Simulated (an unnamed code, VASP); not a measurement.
# Cross-check of HfS2 between VASP and the unnamed code, part 2 of 2

Aim: how closely do two programs agree when they are given the same cell, functional and k mesh? Of the first pair: The cell is taken from a series of runs on this material, whose earlier steps may have relaxed, scaled, displaced or heated it; both programs get it as it stands.

VASP 6.6.1 and the unnamed code.

So far: The structure; the unnamed code: relaxation of cell and atoms, RPBE; VASP: relaxation of cell and atoms, RPBE; Differences.

## Step 5: unnamed code: relaxation, RPBE

Level of this step: the unnamed code beside VASP: Kohn-Sham DFT, plane waves, RPBE (unnamed code).

The two programs are compared at the cell with which this relaxation starts, whose forces are those of its first step.

The structure compared here is the start of the unnamed-code relaxation; VASP solves that cell, so the two are compared at the walk's first step.

Input file input.yaml:

```yaml
crystal:
  lattice:
    - [3.7067727337, 0.0, 0.0]
    - [-1.8533863669, 3.2101593534, 0.0]
    - [0.0, 0.0, 7.7308857846]
  atoms:
    - { symbol: Hf, position: [0.0, 0.0, 0.0] }
    - { symbol: S, position: [0.6666666667, 0.3333333333, 0.8118400627] }
    - { symbol: S, position: [0.3333333333, 0.6666666667, 0.1881599373] }
kpoints:
  mp_grid: { grid: [9, 9, 4] }
hamiltonian:
  xc: rpbe
scf:
  occupations: { method: fixed }
output:
  forces: true
  stress: true
  eigenvalues: true
relax:
  adjacent_minimum: "off"
  f_tol: 0.001
  max_steps: 60
  cell: { stress_tol: 0.01, fix: [volume] }
```

The run is started by

```sh
$ dft run input.yaml --threads 8 --pin off --max-ram 14336MiB --backend cpu --events-out ev --progress --plain --runs-dir out
```

Numbers of over 12 decimals in the logs are rounded to 6 here.

Log:

```text
[...]
Crystal: 3 atoms, lattice volume = 91.992 Å³
Basis set: ecut = 420 eV, 1801 PW (Γ), exchange–correlation on 50×50×108 points (8 copies of the dense FFT grid, shifted against one another)
Bands: 23, of which v1, the nominal top of the filled ones, is band 19 counted from 1 (18 counted from 0)
Symmetry: 12 space group operations
[...]
k-points: 43 of 324
[...]
--- Relaxed structure (5 steps of the walk, 4 accepted, 1 SCFs on fresh bases) ---
[...]
cell:  # Å, volume = 91.9924 Å³
    - [3.689088, 2.8729688603487473e-11, 3.2879662235691547e-19]
    - [-1.844544, 3.194844, 3.287966223391806e-19]
    - [6.857418343119607e-19, 1.1877396978824463e-18, 7.805182230556]
  atoms:
    - { symbol: Hf, position: [0, 0, 0] }
    - { symbol: S, position: [0.666667, 0.333333, 0.814579] }
    - { symbol: S, position: [0.333333, 0.666667, 0.185421] }
[key lines of the parts left out:]
SCF converged after 7 iterations
Free energy (F): -17549.661395 eV
Fermi energy:    4.802897 eV
P = ⅓ Tr σ = -0.0233 GPa (-0.233 kbar)
```

Run time: 3 s. Hardware: 8 threads of AMD EPYC 9R45 (Zen 5), shared host; peak memory 0.57 GiB.

## Step 6: VASP: single point, RPBE, start cell, pair 2

The same cell, functional and mesh now go to VASP, with its own data sets.

Input file INCAR:

```
SYSTEM = HfS2
PREC = Accurate
ENCUT = 400
EDIFF = 1E-06
NELM = 120
ISMEAR = 0
SIGMA = 0.01
LREAL = .FALSE.
ALGO = Normal
GGA = RP
NBANDS = 17
LASPH = .TRUE.
LORBIT = 11
LWAVE = .FALSE.
LCHARG = .FALSE.
ISIF = 2
GGA_COMPAT = .FALSE.
EFERMI = MIDGAP
KPAR = 2
```

Input file POSCAR:

```
HfS2
1.0
    3.7067730000      0.0000000000      0.0000000000
   -1.8533860000      3.2101590000      0.0000000000
    0.0000000000      0.0000000000      7.7308860000
Hf S
1 2
Direct
    0.0000000000      0.0000000000      0.0000000000
    0.6666664868      0.3333333333      0.8118400659
    0.3333332434      0.6666666667      0.1881599341
```

Input file KPOINTS:

```
Automatic mesh
0
Gamma
9 9 4
0 0 0
```

The projector-augmented-wave data sets are Hf_pv and S (PBE family, release 64).

The run is started by

```sh
$ mpirun -np 2 vasp_std
```

Log:

```text
[banner, memory and clock lines left out]
running    2 mpi-ranks, on    1 nodes
[...]
[... a notice as in an earlier step ...]

 LDA part: xc-table for (Slater+PW92), standard interpolation
 POSCAR, INCAR and KPOINTS ok, starting setup
[...]
entering main loop
       N       E                     dE             d eps       ncg     rms          rms(c)
DAV:   1     0.774552573754E+02    0.77455E+02   -0.94846E+03  1614   0.896E+02
DAV:   2    -0.188589287994E+02   -0.96314E+02   -0.93645E+02  1944   0.202E+02
DAV:   3    -0.239166068057E+02   -0.50577E+01   -0.50436E+01  1931   0.431E+01
DAV:   4    -0.239972431916E+02   -0.80636E-01   -0.80569E-01  2067   0.606E+00
[...]
DAV:  13    -0.219909770325E+02    0.29304E-04   -0.37212E-05  2062   0.290E-02    0.240E-02
DAV:  14    -0.219909744733E+02    0.25592E-05   -0.33784E-06  2099   0.105E-02    0.650E-03
DAV:  15    -0.219909745349E+02   -0.61636E-07   -0.31901E-07  1230   0.333E-03
   1 F= -.21990975E+02 E0= -.21990975E+02  d E =0.000000E+00
```

OUTCAR, selected parts (step 6):

```text
  Total       -0.9023411     -0.9023408     -0.7141964     -0.0000001      0.0000000      0.0000000
  in kB      -15.7155480    -15.7155423    -12.4387411     -0.0000024      0.0000000      0.0000000
  external PRESSURE =     -14.6232772 kB  Pullay stress =       0.0000000 kB

 POSITION                                       TOTAL-FORCE (eV/Angst)
 -----------------------------------------------------------------------------------
      0.00000      0.00000      0.00000         0.000000      0.000000      0.000000
      1.85339      1.07005      6.27624        -0.000000      0.000000      0.235645
     -0.00000      2.14011      1.45464         0.000000     -0.000000     -0.235645
 -----------------------------------------------------------------------------------
    total drift:                                0.000526     -0.000000      0.000000

  FREE ENERGIE OF THE ION-ELECTRON SYSTEM (eV)
  ---------------------------------------------------
  free  energy   TOTEN  =       -21.9909745349 eV

  energy  without entropy=      -21.9909745349  energy(sigma->0) =      -21.99097453

[... 1 part as in an earlier step ...]

[... 2 further parts left out ...]
[key lines of the parts left out:]
E-fermi :   1.3370
```

The run ends at a pressure of -1.46 GPa, with forces up to 0.24 eV/Å.

## Step 7: Comparison

What differs besides the data sets and the points named for the pairs above, as far as they apply: fixed occupations in the unnamed code, narrow Gaussian smearing in VASP; the data sets hold 38 valence electrons in the unnamed code (on its default PAW (the set named soft_2) files) and 22 in VASP; the cutoff is 420 eV in the unnamed code and 400 eV in VASP. Total energies have different zeros and are not compared.

Forces (eV/Å; atoms numbered as in POSCAR):

| atom | unnamed code x, y, z | VASP x, y, z |
| --- | --- | --- |
| Hf1 | 0.000, 0.000, 0.000 | 0.000, 0.000, 0.000 |
| S2 | 0.000, 0.000, 0.168 | 0.000, 0.000, 0.236 |
| S3 | 0.000, 0.000, -0.168 | 0.000, 0.000, -0.236 |

The forces differ by 32 meV/Å r.m.s., which is 28.5 % of the r.m.s. force of 0.111 eV/Å (both taken over all components).

## Step 8: unnamed code: relaxation, RPBE

The two programs are compared at the cell with which this relaxation starts, whose forces are those of its first step. The cell compared in this pair holds 89.27 Å³, against 91.99 Å³ for the pair before.

The structure compared here is the start of the unnamed-code relaxation; VASP solves that cell, so the two are compared at the walk's first step.

Edit input.yaml of step 5 so:

```diff
@@ -2,5 +2,5 @@
   lattice:
-    - [3.7067727337, 0.0, 0.0]
-    - [-1.8533863669, 3.2101593534, 0.0]
-    - [0.0, 0.0, 7.7308857846]
+    - [3.669886976, 0.0, 0.0]
+    - [-1.834943488, 3.1782153502, 0.0]
+    - [0.0, 0.0, 7.6539564446]
   atoms:
```

The run is started by

```sh
$ dft run input.yaml --threads 8 --pin off --max-ram 14336MiB --backend cpu --events-out ev --progress --plain --runs-dir out
```

Log:

```text
[...]
Crystal: 3 atoms, lattice volume = 89.273 Å³
Basis set: ecut = 420 eV, 1765 PW (Γ), exchange–correlation on 50×50×108 points (8 copies of the dense FFT grid, shifted against one another)
Bands: 23, of which v1, the nominal top of the filled ones, is band 19 counted from 1 (18 counted from 0)
Symmetry: 12 space group operations
[...]
k-points: 43 of 324
[...]
--- Relaxed structure (5 steps of the walk, 5 accepted, 2 SCFs on fresh bases) ---
[...]
cell:  # Å, volume = 89.2734 Å³
    - [3.687715, 0, -2.274517690556352e-18]
    - [-1.843858, 3.193655, 1.1372588452781753e-18]
    - [-4.743758990381144e-18, 0, 7.580129]
  atoms:
    - { symbol: Hf, position: [0, 0, -3.0219202988378373e-19] }
    - { symbol: S, position: [0.666667, 0.333333, 0.809024] }
    - { symbol: S, position: [0.333333, 0.666667, 0.190976] }
[key lines of the parts left out:]
SCF converged after 7 iterations
Free energy (F): -17549.661369 eV
Fermi energy:    5.148147 eV
P = ⅓ Tr σ = 0.0290 GPa (0.290 kbar)
```

Wall time 2.5 s (8 threads of AMD EPYC 9R45 (Zen 5), shared host); peak memory 0.57 GiB.

## Step 9: VASP: single point, RPBE, start cell, pair 3

The same cell, functional and mesh now go to VASP, with its own data sets.

INCAR is that of step 6.

Input file POSCAR:

```
HfS2
1.0
    3.6698870000      0.0000000000      0.0000000000
   -1.8349430000      3.1782150000      0.0000000000
    0.0000000000      0.0000000000      7.6539560000
Hf S
1 2
Direct
    0.0000000000      0.0000000000      0.0000000000
    0.6666664850      0.3333333333      0.8118400472
    0.3333332425      0.6666666667      0.1881599528
```

KPOINTS is that of step 6.

The run is started by

```sh
$ mpirun -np 2 vasp_std
```

Log:

```text
[... set-up lines as in an earlier step ...]
 entering main loop
       N       E                     dE             d eps       ncg     rms          rms(c)
DAV:   1     0.813056291079E+02    0.81306E+02   -0.93625E+03  1566   0.894E+02
DAV:   2    -0.185137779105E+02   -0.99819E+02   -0.97176E+02  1936   0.208E+02
DAV:   3    -0.238271435376E+02   -0.53134E+01   -0.52982E+01  1982   0.443E+01
DAV:   4    -0.239088721123E+02   -0.81729E-01   -0.81675E-01  2124   0.616E+00
[...]
DAV:  13    -0.219981820858E+02    0.28302E-04   -0.30103E-05  2064   0.275E-02    0.262E-02
DAV:  14    -0.219981783105E+02    0.37753E-05   -0.47815E-06  2106   0.124E-02    0.603E-03
DAV:  15    -0.219981783519E+02   -0.41381E-07   -0.13581E-07  1356   0.228E-03
   1 F= -.21998178E+02 E0= -.21998178E+02  d E =0.000000E+00
```

Hardware: 2 MPI ranks of Intel Xeon Platinum 8488C (Sapphire Rapids), shared host.

Parts of OUTCAR (step 9):

```text
  Total        0.3401200      0.3401199      0.2924175      0.0000001     -0.0000000      0.0000000
  in kB        6.1040886      6.1040872      5.2479782      0.0000010     -0.0000000      0.0000000
  external PRESSURE =       5.8187180 kB  Pullay stress =       0.0000000 kB

 POSITION                                       TOTAL-FORCE (eV/Angst)
 -----------------------------------------------------------------------------------
      0.00000      0.00000      0.00000        -0.000000      0.000000      0.000000
      1.83494      1.05940      6.21379        -0.000000      0.000000     -0.109679
     -0.00000      2.11881      1.44017         0.000000      0.000000      0.109679
 -----------------------------------------------------------------------------------
    total drift:                                0.000523     -0.000000      0.000000

  FREE ENERGIE OF THE ION-ELECTRON SYSTEM (eV)
  ---------------------------------------------------
  free  energy   TOTEN  =       -21.9981783519 eV

  energy  without entropy=      -21.9981783519  energy(sigma->0) =      -21.99817835

[... 1 part as in an earlier step ...]

[... 2 further parts left out ...]
[key lines of the parts left out:]
E-fermi :   1.5396
```

The run ends at a pressure of 0.58 GPa, with forces up to 0.11 eV/Å.

## Step 10: Comparison

What differs besides the data sets and the points named for the pairs above, as far as they apply: the data sets hold 38 valence electrons in the unnamed code (on its default PAW (the set named soft_2) files) and 22 in VASP. Total energies have different zeros and are not compared.

Forces (eV/Å; atoms numbered as in POSCAR):

| atom | unnamed code x, y, z | VASP x, y, z |
| --- | --- | --- |
| Hf1 | 0.000, 0.000, 0.000 | 0.000, 0.000, 0.000 |
| S2 | 0.000, 0.000, -0.178 | 0.000, 0.000, -0.110 |
| S3 | 0.000, 0.000, 0.178 | 0.000, 0.000, 0.110 |

The forces differ by 32 meV/Å r.m.s., which is 62.2 % of the r.m.s. force of 0.052 eV/Å (both taken over all components).

## Step 11: What came out

| Quantity | Value |
| --- | --- |
| difference in volume (relaxation of cell and atoms, RPBE) | 0.64 % |
| r.m.s. force difference (single point, RPBE, start cell, pair 2) | 32 meV/Å |
| r.m.s. force difference (single point, RPBE, start cell, pair 3) | 32 meV/Å |

**Reading.** The r.m.s. force difference is 32 meV/Å (single point, RPBE, start cell, pair 3), beyond the 12 meV/Å picked in this series as the mark of a large difference. The data sets hold unlike numbers of valence electrons (38 in the unnamed code and 22 in VASP), so part of the differences may come from the potentials. What causes the difference of the single point, RPBE, start cell, pair 2 pair stays open here. What causes the difference of the single point, RPBE, start cell, pair 3 pair stays open here. 2 further pairs of this series are not shown here. How closely two codes agree says nothing of how well the functional describes the real material.

[Lines on the potential files, build, host, timing and source positions are cut from VASP's logs without a mark.]

[Logs are printed without paths, hosts, clocks, repeated set-up lines and the standing remarks that a program may print on its own settings, such as how far it seeks lower states.]

[Hosts, paths, dates, database ids (printed as entryN), source tags and the programs' standing remarks are cut or masked in the printed files.]

[VASP runs that did not converge can be left out without a line of their own.]
